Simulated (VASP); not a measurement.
A run of VASP 6.6.1:

INCAR

```
PREC = Accurate ; ENCUT = 520
EDIFF = 1E-6 ; ISMEAR = 1
SIGMA = 0.1 ; LREAL = F
LASPH = T ; NELM = 100
ALGO = Normal ; ISIF = 2
LWAVE = F ; LCHARG = T
GGA = PE ; LELF = T
LVHAR = T ; NBANDS = 32
```

The input KPOINTS:

```
regular mesh
0
Gamma
  5 5 5
```

POSCAR

```
Sc3TlB
1.0
    4.5598258406      0.0000000000      0.0000000000
    0.0000000000      4.5598258406      0.0000000000
    0.0000000000      0.0000000000      4.5598258406
Sc Tl B
3 1 1
Direct
    0.0000000000      0.5000000000      0.5000000000
    0.5000000000      0.0000000000      0.5000000000
    0.5000000000      0.5000000000      0.0000000000
    0.0000000000      0.0000000000      0.0000000000
    0.5000000000      0.5000000000      0.5000000000
```

Potentials or basis: VASP PAW PBE potentials, release 64 (Sc_sv, Tl_d, B).

Launch:

```console
$ cat potpaw_PBE.64/Sc_sv/POTCAR potpaw_PBE.64/Tl_d/POTCAR potpaw_PBE.64/B/POTCAR > POTCAR
$ mpirun -np 1 vasp_std > vasp.out
```

Hardware: 1 thread of Intel(R) Xeon(R) Platinum 8375C CPU @ 2.90GHz (Ice Lake) (shared host).

Q: Estimate the wall time of this run.

A: Wall time 27 s on 1 thread of Intel(R) Xeon(R) Platinum 8375C CPU @ 2.90GHz (Ice Lake), with other jobs on the host, peak memory 0.21 GiB. Counts: scf iterations 13, k points 10.
